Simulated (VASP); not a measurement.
# Cd4Te3Se (P-4m2) in VASP: single point with r2SCAN

Aim: the single point of Cd4Te3Se with r2SCAN.

All numbers are computed with VASP 6.6.1; they aren't measurements. Logs are shortened: lines on timing, memory, paths and dates and some standing lists are left out, and cuts for length are marked.

## Step 1: The cell of the first run

It takes space group P-4m2 (No. 115, tetragonal). Conventional cell: a = 4.611 Å, b = 4.611 Å, c = 12.992 Å, α = 90.00°, β = 90.00°, γ = 90.00°. Within 3.8 Å of Cd (site symmetry 2mm) lie 4 Te at 2.85 to 2.86 Å. Within 3.6 Å of Cd (site symmetry 2mm) lie 2 Se at 2.73 Å and 2 Te at 2.85 Å. Te (site symmetry 2mm) has 4 Cd at 2.85 Å within 3.8 Å. Within 3.8 Å of Te (site symmetry -4m2) lie 4 Cd at 2.86 Å. Se (site symmetry -4m2) has 4 Cd at 2.73 Å within 3.6 Å.

## Step 2: Single point, r2SCAN

Contents of POSCAR:

```
Cd4Te3Se
1.0
    4.6110130764      0.0000000000      0.0000000000
    0.0000000000      4.6110130764      0.0000000000
    0.0000000000      0.0000000000     12.9924062551
Cd Te Se
4 3 1
Direct
    0.5000000000      0.0000000000      0.6297341644
    0.0000000000      0.5000000000      0.8881623941
    0.5000000000      0.0000000000      0.1118376059
    0.0000000000      0.5000000000      0.3702658356
    0.5000000000      0.5000000000      0.2409152230
    0.0000000000      0.0000000000      0.5000000000
    0.5000000000      0.5000000000      0.7590847770
    0.0000000000      0.0000000000      0.0000000000
```

Contents of INCAR.step1:

```
SYSTEM = Cd4Te3Se
PREC = Accurate
ENCUT = 520
ISMEAR = 0
SIGMA = 0.02
LREAL = .FALSE.
LASPH = .TRUE.
NELM = 60
NBANDS = 46
GGA = PE
ALGO = Normal
EDIFF = 1E-4
LWAVE = .TRUE.
LCHARG = .FALSE.
```

Contents of INCAR.step2:

```
SYSTEM = Cd4Te3Se
PREC = Accurate
ENCUT = 520
EDIFF = 1E-6
ISMEAR = 0
SIGMA = 0.02
LREAL = .FALSE.
LASPH = .TRUE.
NELM = 60
ALGO = Normal
ISIF = 2
LWAVE = .FALSE.
LCHARG = .FALSE.
METAGGA = R2SCAN
LMIXTAU = .TRUE.
NBANDS = 46
ISTART = 1
```

Contents of KPOINTS:

```
Automatic mesh
0
G
  8 8 4
  0 0 0
```

Potentials or basis: VASP PAW PBE potentials, release 64 (Cd, Te, Se).

Run with:

```sh
cat potpaw_PBE.64/Cd/POTCAR potpaw_PBE.64/Te/POTCAR potpaw_PBE.64/Se/POTCAR > POTCAR
cp INCAR.step1 INCAR
mpirun -np 1 vasp_std > vasp.out
cp INCAR.step2 INCAR
mpirun -np 1 vasp_std > vasp.out
```

OUTCAR:

```text
SYSTEM = Cd4Te3Se
   PREC = Accurate
   ENCUT = 520
   EDIFF = 1E-6
   ISMEAR = 0
   LREAL = .FALSE.
   LASPH = .TRUE.
   NELM = 60
   ISIF = 2
   METAGGA = R2SCAN
   ISTART = 1

 ion  position               nearest neighbor table
   1  0.500  0.000  0.630-   7 2.85   7 2.85   6 2.86   6 2.86
   2  0.000  0.500  0.888-   8 2.73   8 2.73   7 2.85   7 2.85
   3  0.500  0.000  0.112-   8 2.73   8 2.73   5 2.85   5 2.85
   4  0.000  0.500  0.370-   5 2.85   5 2.85   6 2.86   6 2.86
   5  0.500  0.500  0.241-   3 2.85   3 2.85   4 2.85   4 2.85
   6  0.000  0.000  0.500-   1 2.86   4 2.86   4 2.86   1 2.86
   7  0.500  0.500  0.759-   2 2.85   2 2.85   1 2.85   1 2.85
   8  0.000  0.000  0.000-   2 2.73   3 2.73   2 2.73   3 2.73

  LATTYP: Found a simple tetragonal cell.
 ALAT       =     4.6110130764
 C/A-ratio  =     2.8176901778

  Lattice vectors:

 A1 = (   4.6110130764,   0.0000000000,   0.0000000000)
 A2 = (   0.0000000000,   4.6110130764,   0.0000000000)
 A3 = (   0.0000000000,   0.0000000000,  12.9924062551)

Analysis of symmetry for initial positions (statically):
=====================================================================
 Subroutine PRICEL returns:
 Original cell was already a primitive cell.

 Routine SETGRP: Setting up the symmetry group for a
 simple tetragonal supercell.

 Subroutine GETGRP returns: Found  8 space group operations
 (whereof  8 operations were pure point group operations)
 out of a pool of 16 trial point group operations.

The static configuration has the point symmetry D_2d.

Analysis of symmetry for dynamics (positions and initial velocities):
=====================================================================
 Subroutine PRICEL returns:
 Original cell was already a primitive cell.

 Routine SETGRP: Setting up the symmetry group for a
 simple tetragonal supercell.

 Subroutine GETGRP returns: Found  8 space group operations
 (whereof  8 operations were pure point group operations)
 out of a pool of 16 trial point group operations.

The dynamic configuration has the point symmetry D_2d.

 Subroutine INISYM returns: Found  8 space group operations
 (whereof  8 operations are pure point group operations),
 and found     1 'primitive' translations

----------------------------------------------------------------------------------------

                                     Primitive cell

  volume of cell :     276.2373

  direct lattice vectors                    reciprocal lattice vectors
     4.611013076  0.000000000  0.000000000     0.216872081  0.000000000  0.000000000
     0.000000000  4.611013076  0.000000000     0.000000000  0.216872081  0.000000000
     0.000000000  0.000000000 12.992406255     0.000000000  0.000000000  0.076968037

  length of vectors
     4.611013076  4.611013076 12.992406255     0.216872081  0.216872081  0.076968037

  position of ions in fractional coordinates (direct lattice)
     0.500000000  0.000000000  0.629734164
     0.000000000  0.500000000  0.888162394
     0.500000000  0.000000000  0.111837606
     0.000000000  0.500000000  0.370265836
     0.500000000  0.500000000  0.240915223
     0.000000000  0.000000000  0.500000000
     0.500000000  0.500000000  0.759084777
     0.000000000  0.000000000  0.000000000

  ion indices of the primitive-cell ions
   primitive index   ion index
                 1           1
                 2           2
                 3           3
                 4           4
                 5           5
                 6           6
                 7           7
                 8           8

----------------------------------------------------------------------------------------

 KPOINTS: Automatic mesh

Automatic generation of k-mesh.
 Grid dimensions read from file:
 generate k-points for:    8    8    4

 Generating k-lattice:

  Cartesian coordinates                     Fractional coordinates (reciprocal lattice)
     0.027109010  0.000000000  0.000000000     0.125000000  0.000000000  0.000000000
     0.000000000  0.027109010  0.000000000     0.000000000  0.125000000  0.000000000
     0.000000000  0.000000000  0.019242009     0.000000000  0.000000000  0.250000000

  Length of vectors
     0.027109010  0.027109010  0.019242009

  Shift w.r.t. Gamma in fractional coordinates (k-lattice)
     0.000000000  0.000000000  0.000000000

 Subroutine IBZKPT returns following result:
 ===========================================

 Found     45 irreducible k-points:

 Following reciprocal coordinates:
            Coordinates               Weight
  0.000000  0.000000  0.000000      1.000000
  0.125000  0.000000  0.000000      4.000000
  0.250000  0.000000  0.000000      4.000000
  0.375000  0.000000  0.000000      4.000000
  0.500000  0.000000  0.000000      2.000000
  0.125000  0.125000  0.000000      4.000000
[... 16 lines left out ...]
  0.375000  0.125000  0.250000     16.000000
  0.500000  0.125000  0.250000      8.000000
 [... further k-points ...]
   k-points           NKPTS =     45   k-points in BZ     NKDIM =     45   number of bands    NBANDS=     46
   number of dos      NEDOS =    301   number of ions     NIONS =      8
   total plane-waves  NPLWV = 127008
   dimension x,y,z NGX =    36 NGY =   36 NGZ =   98
   dimension x,y,z NGXF=    72 NGYF=   72 NGZF=  196
   ions per type =               4   3   1
   NGX,Y,Z   is equivalent  to a cutoff of  12.98, 12.98, 12.54 a.u.
   NGXF,Y,Z  is equivalent  to a cutoff of  25.96, 25.96, 25.08 a.u.
 SYSTEM =  Cd4Te3Se
   PREC   = accura    normal or accurate (medium, high low for compatibility)
   ISTART =      1    job   : 0-new  1-cont  2-samecut
   ICHARG =      0    charge: 1-file 2-atom 10-const
   ISPIN  =      1    spin polarized calculation?
   LNONCOLLINEAR =      F non collinear calculations
   LSORBIT =      F    spin-orbit coupling
   LASPH  =      T    aspherical Exc in radial PAW
   ENCUT  =  520.0 eV  38.22 Ry    6.18 a.u.   8.57  8.57 24.16*2*pi/ulx,y,z
   NELM   =     60;   NELMIN=  2; NELMDL=  0     # of ELM steps
   EDIFF  = 0.1E-05   stopping-criterion for ELM
   LREAL  =      F    real-space projection
   EDIFFG = 0.1E-04   stopping-criterion for IOM
   NSW    =      0    number of steps for IOM
   IBRION =     -1    ionic relax: 0-MD 1-quasi-New 2-CG
   NFREE  =      0    steps in history (QN), initial steepest desc. (CG)
   ISIF   =      2    stress and relaxation
   ISYM   =      2    0-nonsym 1-usesym 2-fastsym
   POTIM  = 0.5000    time-step for ionic-motion
   TEBEG  =    0.0;   TEEND  =   0.0 temperature during run
   PSTRESS=    0.0 pullay stress
   NELECT =      72.0000    total number of electrons
   NUPDOWN=      -1.0000    fix difference up-down
   EMIN   =  10.00;   EMAX   =-10.00  energy-range for DOS
   EFERMI =   0.00;   METHOD = LEGACY
   ISMEAR =     0;   SIGMA  =   0.02  broadening in eV -4-tet -1-fermi 0-gaus
   EFERMI_NEDOS =   21; number of points for ismear=-14 and -15
   IALGO  =     38    algorithm
   IMIX   =      4    mixing-type and parameters
     AMIX     =   0.40;   BMIX     =  1.00
     AMIX_MAG =   1.60;   BMIX_MAG =  1.00
  volume/ion in A,a.u.               =      34.53       233.02
  Fermi-wavevector in a.u.,A,eV,Ry     =   1.045743  1.976167 14.879033  1.093578
  Thomas-Fermi vector in A             =   2.180551
   LORBIT       =      0    0 simple, 1 ext, 2 COOP (PROOUT), +10 PAW based schemes
   METAGGA = R2SCAN    functional components
   LHFCALC =     F    Hartree Fock is set to
   AEXX    =    0.0000 exact exchange contribution
   IVDW    =     0    specifies the selected vdW correction
   LEPSILON=     F    determine dielectric tensor
   LRPA    =     F    only Hartree local field effects (RPA)
 non-spin polarized calculation
 Gauss-broadening in eV      SIGMA  =   0.02
  energy-cutoff  :      520.00
  volume of cell :      276.24
 maximum number of plane-waves:      7472
 NGX is ok and might be reduce to    36
   NGX = 17   NGY = 17   NGZ = 49

 number of electron      71.9999974 magnetization

 Free energy of the ion-electron system (eV)
  ---------------------------------------------------
  ext. energy  EPLUGINS =         0.00000000
  ---------------------------------------------------
  free energy    TOTEN  =      -175.75685523 eV

  energy without entropy =     -175.75685523  energy(sigma->0) =     -175.75685523

 E-fermi :   1.4339     XC(G=0):  -8.9039

 val. band max:        1.3148555700   @ k =   0.0000   0.0000   0.0000
 cond. band min:       2.2628831811   @ k =   0.0000   0.0000   0.0000
 fundamental gap:      0.9480276111
 Fermi energy:         1.4338987114

 k-point     1 :       0.0000    0.0000    0.0000
  band No.  band energies     occupation
      1     -11.3803      2.00000
      2      -9.7837      2.00000
      3      -9.6214      2.00000
      4      -9.4582      2.00000
      5      -7.0166      2.00000
      6      -7.0166      2.00000
[... 38 lines left out ...]
     45       6.6446      0.00000
     46       6.6818      0.00000

 k-point     2 :       0.1250    0.0000    0.0000
  band No.  band energies     occupation
      1     -11.3654      2.00000
      2      -9.7531      2.00000
      3      -9.6031      2.00000
      4      -9.4536      2.00000
      5      -7.0107      2.00000
      6      -7.0043      2.00000
[... 38 lines left out ...]
     45       6.7240      0.00000
     46       6.9210      0.00000

 k-point     3 :       0.2500    0.0000    0.0000
  band No.  band energies     occupation
      1     -11.3292      2.00000
      2      -9.6737      2.00000
      3      -9.5591      2.00000
      4      -9.4471      2.00000
      5      -6.9940      2.00000
      6      -6.9845      2.00000
[... 38 lines left out ...]
     45       6.9447      0.00000
     46       7.3439      0.00000

 k-point     4 :       0.3750    0.0000    0.0000
  band No.  band energies     occupation
      1     -11.2927      2.00000
      2      -9.5774      2.00000
      3      -9.5154      2.00000
      4      -9.4563      2.00000
      5      -6.9703      2.00000
      6      -6.9679      2.00000
[... 920 lines left out ...]
     45       7.2330      0.00000
     46       7.3201      0.00000

 k-point    23 :       0.3750    0.1250    0.2500
  band No.  band energies     occupation
      1     -11.2799      2.00000
      2      -9.5549      2.00000
      3      -9.4990      2.00000
      4      -9.4439      2.00000
      5      -6.9630      2.00000
      6      -6.9586      2.00000
[... 38 lines left out ...]
     45       7.3565      0.00000
     46       7.4754      0.00000

 k-point    24 :       0.5000    0.1250    0.2500
  band No.  band energies     occupation
      1     -11.2651      2.00000
      2      -9.4827      2.00000
      3      -9.4811      2.00000
      4      -9.4802      2.00000
      5      -6.9526      2.00000
      6      -6.9519      2.00000
[... 38 lines left out ...]
     45       7.2650      0.00000
     46       7.2906      0.00000

 [... further k-points ...]
[... 5 lines left out ...]
  --------------------------------------------------------------------------------------
  -------------------------------------------------------------------------------------
  Total       -1.7636768     -1.7636768     -1.7821449      0.0000000      0.0000000      0.0000000
  in kB      -10.2293325    -10.2293325    -10.3364473      0.0000000      0.0000000      0.0000000
  external PRESSURE =     -10.2650374 kB  Pullay stress =       0.0000000 kB

 VOLUME and BASIS-vectors are now :
 -----------------------------------------------------------------------------
  energy-cutoff  :      520.00
  volume of cell :      276.24
      direct lattice vectors                 reciprocal lattice vectors
     4.611013076  0.000000000  0.000000000     0.216872081  0.000000000  0.000000000
     0.000000000  4.611013076  0.000000000     0.000000000  0.216872081  0.000000000
     0.000000000  0.000000000 12.992406255     0.000000000  0.000000000  0.076968037

 POSITION                                       TOTAL-FORCE (eV/Angst)
 -----------------------------------------------------------------------------------
      2.30551      0.00000      8.18176         0.000000      0.000000      0.000082
      0.00000      2.30551     11.53937         0.000000      0.000000      0.010185
      2.30551      0.00000      1.45304        -0.000000      0.000000     -0.010185
      0.00000      2.30551      4.81064        -0.000000      0.000000     -0.000082
      2.30551      2.30551      3.13007        -0.000000     -0.000000     -0.010598
      0.00000      0.00000      6.49620        -0.000000      0.000000     -0.000000
      2.30551      2.30551      9.86234         0.000000      0.000000      0.010598
      0.00000      0.00000      0.00000        -0.000000      0.000000     -0.000000
 -----------------------------------------------------------------------------------
    total drift:                                0.000000     -0.000000      0.000000

  FREE ENERGIE OF THE ION-ELECTRON SYSTEM (eV)
  ---------------------------------------------------
  free  energy   TOTEN  =      -175.7568552270 eV

  energy  without entropy=     -175.7568552270  energy(sigma->0) =     -175.75685523
```

Wall time 26 min (1 thread of Oxide Virtual Turin-like, shared host); peak memory 0.67 GiB.

What came out:

```
Free energy            : -175.7569 eV
Pressure               : -1.0 GPa
Largest force          : 0.011 eV/Å
Band gap on the k mesh : 0.95 eV
```

Forces in eV/Å, atoms in the order of the input:
```
Cd   0.000  0.000  0.000
Cd   0.000  0.000  0.010
Cd   0.000  0.000 -0.010
Cd   0.000  0.000  0.000
Te   0.000  0.000 -0.011
Te   0.000  0.000  0.000
Te   0.000  0.000  0.011
Se   0.000  0.000  0.000
```

Caveat: the PAW data sets were made with another functional, which shifts forces and pressure a little; spin-orbit coupling is left out, which moves the levels of the heavy elements.
